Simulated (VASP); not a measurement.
# LiSn in VASP: reference runs

Aim: a first look at LiSn with PBE, on the cell as given.

Program: VASP 6.6.1. These are calculated values, not measurements. Logs are shortened: lines on timing, memory, paths and dates and some standing lists are left out, and cuts for length are marked.

### Step 1. The cell of the first run

The cell holds a slab with vacuum, 12 atoms: a = 3.180 Å, b = 5.170 Å, c = 27.589 Å, α = 90.00°, β = 90.00°, γ = 90.00°.

### Step 2. Single point, PBE (the (0 0 1) slab of LiSn, cut from the database cell, not relaxed)

INCAR

```
  PREC = Accurate
  ENCUT = 520
  EDIFF = 1E-7
  ISMEAR = -1
  SIGMA = 0.05
  LREAL = False
  LASPH = True
  NELM = 100
  ALGO = Normal
  ISIF = 2
  LWAVE = False
  LCHARG = False
  LDIPOL = True
  IDIPOL = 3
  DIPOL = 0.5 0.5 0.500
  GGA = PE
  NBANDS = 63
```

KPOINTS

```
Automatic mesh
0
Gamma
  8 5 1
```

POSCAR

```
LiSn
1.0
    3.1800000000      0.0000000000      0.0000000000
    0.0000000000      5.1700000000      0.0000000000
    0.0000000000      0.0000000000     27.5890128000
Sn Li
6 6
Direct
    0.0000000000      0.9866034043      0.2718473493
    0.0000000000      0.6251566731      0.3641948508
    0.0000000000      0.2637099420      0.4565423523
    0.0000000000      0.6117600774      0.5434576477
    0.0000000000      0.2503133462      0.6358051492
    0.0000000000      0.8888666151      0.7281526507
    0.5000000000      0.4881040309      0.2729337905
    0.5000000000      0.1251566731      0.3641948508
    0.5000000000      0.7622093153      0.4554559111
    0.5000000000      0.1132607041      0.5445440889
    0.5000000000      0.7503133462      0.6358051492
    0.5000000000      0.3873659884      0.7270662095
```

Potentials or basis: VASP PAW PBE potentials, release 64 (Sn_d, Li_sv).

Launch:

```
$ cat potpaw_PBE.64/Sn_d/POTCAR potpaw_PBE.64/Li_sv/POTCAR > POTCAR
$ mpirun -np 1 vasp_std > vasp.out
```

OUTCAR:

```text
PREC = Accurate
   ENCUT = 520
   EDIFF = 1E-7
   ISMEAR = -1
   LREAL = False
   LASPH = True
   NELM = 100
   ISIF = 2
   GGA = PE

 ion  position               nearest neighbor table
   1  0.000  0.987  0.272-   7 3.03   7 3.03   7 3.04   7 3.04   8 3.09   8 3.09   2 3.16
   2  0.000  0.625  0.364-   8 3.03   8 3.03   8 3.03   8 3.03   7 3.06   7 3.06   9 3.06   9 3.06
                             3 3.16   1 3.16
   3  0.000  0.264  0.457-   4 3.00  10 3.00  10 3.00   9 3.03   9 3.03   9 3.04   9 3.04   8 3.09
                             8 3.09   2 3.16
   4  0.000  0.612  0.543-   3 3.00   9 3.00   9 3.00  10 3.03  10 3.03  10 3.04  10 3.04  11 3.09
                            11 3.09   5 3.16
   5  0.000  0.250  0.636-  11 3.03  11 3.03  11 3.03  11 3.03  10 3.06  10 3.06  12 3.06  12 3.06
                             6 3.16   4 3.16
   6  0.000  0.889  0.728-  12 3.03  12 3.03  12 3.04  12 3.04  11 3.09  11 3.09   5 3.16
   7  0.500  0.488  0.273-   1 3.03   1 3.03   1 3.04   1 3.04   2 3.06   2 3.06
   8  0.500  0.125  0.364-   2 3.03   2 3.03   2 3.03   2 3.03   1 3.09   1 3.09   3 3.09   3 3.09

   9  0.500  0.762  0.455-   4 3.00   4 3.00   3 3.03   3 3.03   3 3.04   3 3.04   2 3.06   2 3.06

  10  0.500  0.113  0.545-   3 3.00   3 3.00   4 3.03   4 3.03   4 3.04   4 3.04   5 3.06   5 3.06

  11  0.500  0.750  0.636-   5 3.03   5 3.03   5 3.03   5 3.03   4 3.09   4 3.09   6 3.09   6 3.09

  12  0.500  0.387  0.727-   6 3.03   6 3.03   6 3.04   6 3.04   5 3.06   5 3.06

  LATTYP: Found a simple orthorhombic cell.
 ALAT       =     3.1800000000
 B/A-ratio  =     1.6257861635
 C/A-ratio  =     8.6757901887

  Lattice vectors:

 A1 = (   3.1800000000,   0.0000000000,   0.0000000000)
 A2 = (   0.0000000000,   5.1700000000,   0.0000000000)
 A3 = (   0.0000000000,   0.0000000000,  27.5890128000)

Analysis of symmetry for initial positions (statically):
=====================================================================
 Subroutine PRICEL returns:
 Original cell was already a primitive cell.

 Routine SETGRP: Setting up the symmetry group for a
 simple orthorhombic supercell.

 Subroutine GETGRP returns: Found  4 space group operations
 (whereof  2 operations were pure point group operations)
 out of a pool of  8 trial point group operations.

The static configuration has the point symmetry C_1h.
 The point group associated with its full space group is C_2h.

Analysis of symmetry for dynamics (positions and initial velocities):
=====================================================================
 Subroutine PRICEL returns:
 Original cell was already a primitive cell.

 Routine SETGRP: Setting up the symmetry group for a
 simple orthorhombic supercell.

 Subroutine GETGRP returns: Found  4 space group operations
 (whereof  2 operations were pure point group operations)
 out of a pool of  8 trial point group operations.

The dynamic configuration has the point symmetry C_1h.
 The point group associated with its full space group is C_2h.

 Subroutine INISYM returns: Found  4 space group operations
 (whereof  2 operations are pure point group operations),
 and found     1 'primitive' translations

----------------------------------------------------------------------------------------

                                     Primitive cell

  volume of cell :     453.5799

  direct lattice vectors                    reciprocal lattice vectors
     3.180000000  0.000000000  0.000000000     0.314465409  0.000000000  0.000000000
     0.000000000  5.170000000  0.000000000     0.000000000  0.193423598  0.000000000
     0.000000000  0.000000000 27.589012800     0.000000000  0.000000000  0.036246313

  length of vectors
     3.180000000  5.170000000 27.589012800     0.314465409  0.193423598  0.036246313

  position of ions in fractional coordinates (direct lattice)
     0.000000000  0.986603404  0.271847349
     0.000000000  0.625156673  0.364194851
     0.000000000  0.263709942  0.456542352
     0.000000000  0.611760077  0.543457648
     0.000000000  0.250313346  0.635805149
     0.000000000  0.888866615  0.728152651
     0.500000000  0.488104031  0.272933790
     0.500000000  0.125156673  0.364194851
     0.500000000  0.762209315  0.455455911
     0.500000000  0.113260704  0.544544089
     0.500000000  0.750313346  0.635805149
     0.500000000  0.387365988  0.727066210

  ion indices of the primitive-cell ions
   primitive index   ion index
                 1           1
                 2           2
                 3           3
                 4           4
                 5           5
                 6           6
                 7           7
                 8           8
                 9           9
                10          10
                11          11
                12          12

----------------------------------------------------------------------------------------

 KPOINTS: Automatic mesh

Automatic generation of k-mesh.
 Grid dimensions read from file:
 generate k-points for:    8    5    1

 Generating k-lattice:

  Cartesian coordinates                     Fractional coordinates (reciprocal lattice)
     0.039308176  0.000000000  0.000000000     0.125000000  0.000000000  0.000000000
     0.000000000  0.038684720  0.000000000     0.000000000  0.200000000  0.000000000
     0.000000000  0.000000000  0.036246313     0.000000000  0.000000000  1.000000000

  Length of vectors
     0.039308176  0.038684720  0.036246313

  Shift w.r.t. Gamma in fractional coordinates (k-lattice)
     0.000000000  0.000000000  0.000000000

 Subroutine IBZKPT returns following result:
 ===========================================

 Found     15 irreducible k-points:

 Following reciprocal coordinates:
            Coordinates               Weight
  0.000000  0.000000  0.000000      1.000000
  0.125000  0.000000  0.000000      2.000000
  0.250000  0.000000  0.000000      2.000000
  0.375000  0.000000  0.000000      2.000000
  0.500000  0.000000  0.000000      1.000000
  0.000000  0.200000  0.000000      2.000000
  0.125000  0.200000  0.000000      4.000000
  0.250000  0.200000  0.000000      4.000000
  0.375000  0.200000  0.000000      4.000000
  0.500000  0.200000  0.000000      2.000000
  0.000000  0.400000  0.000000      2.000000
  0.125000  0.400000  0.000000      4.000000
  0.250000  0.400000  0.000000      4.000000
  0.375000  0.400000  0.000000      4.000000
  0.500000  0.400000  0.000000      2.000000
   k-points           NKPTS =     15   k-points in BZ     NKDIM =     15   number of bands    NBANDS=     63
   number of dos      NEDOS =    301   number of ions     NIONS =     12
   total plane-waves  NPLWV = 201600
   dimension x,y,z NGX =    24 NGY =   40 NGZ =  210
   dimension x,y,z NGXF=    48 NGYF=   80 NGZF=  420
   ions per type =               6   6
   NGX,Y,Z   is equivalent  to a cutoff of  12.55, 12.86, 12.65 a.u.
   NGXF,Y,Z  is equivalent  to a cutoff of  25.09, 25.72, 25.31 a.u.
 SYSTEM =  unknown system
   PREC   = accura    normal or accurate (medium, high low for compatibility)
   ISTART =      0    job   : 0-new  1-cont  2-samecut
   ICHARG =      2    charge: 1-file 2-atom 10-const
   ISPIN  =      1    spin polarized calculation?
   LNONCOLLINEAR =      F non collinear calculations
   LSORBIT =      F    spin-orbit coupling
   LASPH  =      T    aspherical Exc in radial PAW
   ENCUT  =  520.0 eV  38.22 Ry    6.18 a.u.   5.91  9.61 51.30*2*pi/ulx,y,z
   NELM   =    100;   NELMIN=  2; NELMDL= -5     # of ELM steps
   EDIFF  = 0.1E-06   stopping-criterion for ELM
   LREAL  =      F    real-space projection
   EDIFFG = 0.1E-05   stopping-criterion for IOM
   NSW    =      0    number of steps for IOM
   IBRION =     -1    ionic relax: 0-MD 1-quasi-New 2-CG
   NFREE  =      0    steps in history (QN), initial steepest desc. (CG)
   ISIF   =      2    stress and relaxation
   ISYM   =      2    0-nonsym 1-usesym 2-fastsym
   POTIM  = 0.5000    time-step for ionic-motion
   TEBEG  =    0.0;   TEEND  =   0.0 temperature during run
   PSTRESS=    0.0 pullay stress
   NELECT =     102.0000    total number of electrons
   NUPDOWN=      -1.0000    fix difference up-down
   EMIN   =  10.00;   EMAX   =-10.00  energy-range for DOS
   EFERMI =   0.00;   METHOD = LEGACY
   ISMEAR =    -1;   SIGMA  =   0.05  broadening in eV -4-tet -1-fermi 0-gaus
   EFERMI_NEDOS =   21; number of points for ismear=-14 and -15
   IALGO  =     38    algorithm
   IMIX   =      4    mixing-type and parameters
     AMIX     =   0.40;   BMIX     =  1.00
     AMIX_MAG =   1.60;   BMIX_MAG =  1.00
  volume/ion in A,a.u.               =      37.80       255.08
  Fermi-wavevector in a.u.,A,eV,Ry     =   0.995536  1.881290 13.484623  0.991092
  Thomas-Fermi vector in A             =   2.127563
   LORBIT       =      0    0 simple, 1 ext, 2 COOP (PROOUT), +10 PAW based schemes
   GGA     = PE    functional components
   LHFCALC =     F    Hartree Fock is set to
   AEXX    =    0.0000 exact exchange contribution
   IVDW    =     0    specifies the selected vdW correction
   LEPSILON=     F    determine dielectric tensor
   LRPA    =     F    only Hartree local field effects (RPA)
 non-spin polarized calculation
  energy-cutoff  :      520.00
  volume of cell :      453.58
 maximum number of plane-waves:     12268
 NGX is ok and might be reduce to    24
   NGX = 11   NGY = 19   NGZ =103

 dipolmoment           0.000000      0.000000     -0.000000 electrons x Angstroem

 number of electron     101.9999953 magnetization

 dipolmoment           0.000000      0.000000      0.000000 electrons x Angstroem

 Free energy of the ion-electron system (eV)
  ---------------------------------------------------
  ext. energy  EPLUGINS =         0.00000000
  ---------------------------------------------------
  free energy    TOTEN  =       -37.52692005 eV

  energy without entropy =      -37.48785104  energy(sigma->0) =      -37.50738554

 E-fermi :   1.3883     XC(G=0):  -5.7718

 val. band max:        1.3682279046   @ k =   0.2500   0.2000   0.0000
 cond. band min:       1.4321732986   @ k =   0.3750   0.0000   0.0000
 fundamental gap:      0.0639453940
 Fermi energy:         1.3882717546

 k-point     1 :       0.0000    0.0000    0.0000
  band No.  band energies     occupation
      1     -45.2412      2.00000
      2     -45.2412      2.00000
      3     -45.1298      2.00000
      4     -45.1265      2.00000
      5     -45.1016      2.00000
      6     -45.1016      2.00000
[... 55 lines left out ...]
     62       5.8493      0.00000
     63       6.4081      0.00000

 k-point     2 :       0.1250    0.0000    0.0000
  band No.  band energies     occupation
      1     -45.2406      2.00000
      2     -45.2406      2.00000
      3     -45.1292      2.00000
      4     -45.1259      2.00000
      5     -45.1010      2.00000
      6     -45.1010      2.00000
[... 55 lines left out ...]
     62       5.4314      0.00000
     63       5.4998      0.00000

 k-point     3 :       0.2500    0.0000    0.0000
  band No.  band energies     occupation
      1     -45.2393      2.00000
      2     -45.2393      2.00000
      3     -45.1278      2.00000
      4     -45.1245      2.00000
      5     -45.0996      2.00000
      6     -45.0996      2.00000
[... 781 lines left out ...]
     62       5.4242      0.00000
     63       5.5556      0.00000

 k-point    15 :       0.5000    0.4000    0.0000
  band No.  band energies     occupation
      1     -45.2374      2.00000
      2     -45.2374      2.00000
      3     -45.1257      2.00000
      4     -45.1226      2.00000
      5     -45.0976      2.00000
      6     -45.0976      2.00000
[... 55 lines left out ...]
     62       4.9995      0.00000
     63       5.3271      0.00000

------------------------ aborting loop because EDIFF is reached ----------------------------------------

 vacuum level on the upper side and lower side of the slab       (xc-potential included)        -0.089        -0.089

  FORCE on cell =-STRESS in cart. coord.  units (eV):
  Direction    XX          YY          ZZ          XY          YZ          ZX
  --------------------------------------------------------------------------------------
  -------------------------------------------------------------------------------------
  Total       -1.5764926     -1.1562454      0.6223169      0.0000000      0.0988690      0.0000000
  in kB       -5.5686344     -4.0841978      2.1982059      0.0000000      0.3492343      0.0000000
  external PRESSURE =      -2.4848754 kB  Pullay stress =       0.0000000 kB

 VOLUME and BASIS-vectors are now :
 -----------------------------------------------------------------------------
  energy-cutoff  :      520.00
  volume of cell :      453.58
      direct lattice vectors                 reciprocal lattice vectors
     3.180000000  0.000000000  0.000000000     0.314465409  0.000000000  0.000000000
     0.000000000  5.170000000  0.000000000     0.000000000  0.193423598  0.000000000
     0.000000000  0.000000000 27.589012800     0.000000000  0.000000000  0.036246313

 POSITION                                       TOTAL-FORCE (eV/Angst)
 -----------------------------------------------------------------------------------
      0.00000      5.10074      7.50000         0.000000     -0.007509     -0.038106
      0.00000      3.23206     10.04778         0.000000      0.145126     -0.037682
      0.00000      1.36338     12.59555         0.000000     -0.329062     -0.123525
      0.00000      3.16280     14.99346         0.000000      0.329062      0.123525
      0.00000      1.29412     17.54124         0.000000     -0.145126      0.037682
      0.00000      4.59544     20.08901         0.000000      0.007509      0.038106
      1.59000      2.52350      7.52997         0.000000     -0.069168      0.027037
      1.59000      0.64706     10.04778         0.000000      0.027323      0.025667
      1.59000      3.94062     12.56558         0.000000      0.142893     -0.097090
      1.59000      0.58556     15.02343         0.000000     -0.142893      0.097090
      1.59000      3.87912     17.54124         0.000000     -0.027323     -0.025667
      1.59000      2.00268     20.05904         0.000000      0.069168     -0.027037
 -----------------------------------------------------------------------------------
    total drift:                                0.000000     -0.000032      0.000024

  FREE ENERGIE OF THE ION-ELECTRON SYSTEM (eV)
  ---------------------------------------------------
  free  energy   TOTEN  =       -37.5269200504 eV

  energy  without entropy=      -37.4878510389  energy(sigma->0) =      -37.50738554

 vacuum level on the upper side and lower side of the slab         5.361         5.361
```

It took 20 min on 1 thread of Intel Xeon Platinum 8488C (Sapphire Rapids), shared host; peak memory 0.61 GiB.

Results:

```yaml
Free_energy: -37.5269 eV
Largest_force: 0.351 eV/Å
Band_gap_on_the_k_mesh: none (metal or under the smearing width)
```

Forces on the atoms (eV/Å):
```
Sn   0.000 -0.008 -0.038
Sn   0.000  0.145 -0.038
Sn   0.000 -0.329 -0.124
Sn   0.000  0.329  0.124
Sn   0.000 -0.145  0.038
Sn   0.000  0.008  0.038
Li   0.000 -0.069  0.027
Li   0.000  0.027  0.026
Li   0.000  0.143 -0.097
Li   0.000 -0.143  0.097
Li   0.000 -0.027 -0.026
Li   0.000  0.069 -0.027
```

Caveat: the cutoff is under 1.25 times the usual one of these potentials, so pressure, stress and relaxed cells hold a basis-set (Pulay) error.
